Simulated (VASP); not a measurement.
Here is a VASP 6.6.1 calculation.

INCAR

```
  PREC = Accurate
  ENCUT = 520
  EDIFF = 1E-6
  ISMEAR = 0
  SIGMA = 0.1
  LREAL = False
  LASPH = True
  NELM = 100
  ALGO = Fast
  ISIF = 2
  LWAVE = False
  LCHARG = True
  GGA = PE
  LELF = True
  LVHAR = True
  NBANDS = 15
```

Contents of KPOINTS:

```
regular mesh
0
Gamma
  12 12 12
```

The input POSCAR:

```
LaAs
1.0
    0.0000000000      3.1585527946      3.1585527946
    3.1585527946      0.0000000000      3.1585527946
    3.1585527946      3.1585527946      0.0000000000
La As
1 1
Direct
    0.5000000000      0.5000000000      0.5000000000
    0.0000000000      0.0000000000      0.0000000000
```

Potentials or basis: VASP PAW PBE potentials, release 64 (La, As).

Launch:

```sh
$ cat potpaw_PBE.64/La/POTCAR potpaw_PBE.64/As/POTCAR > POTCAR
$ mpirun -np 1 vasp_std > vasp.out
```

Problem. Estimate the pressure.

Solution. -3.4 GPa.

Problem. Estimate the band gap on the k mesh.

Solution. None (metal or under the smearing width).

The run has no spin-orbit coupling, so splittings on La are missing.

Run time: the PBE single point behind this (2 atoms in its input) took 1.9 min of wall time on one MPI rank of AMD EPYC 9R45 (Zen 5). The host was shared with other jobs.
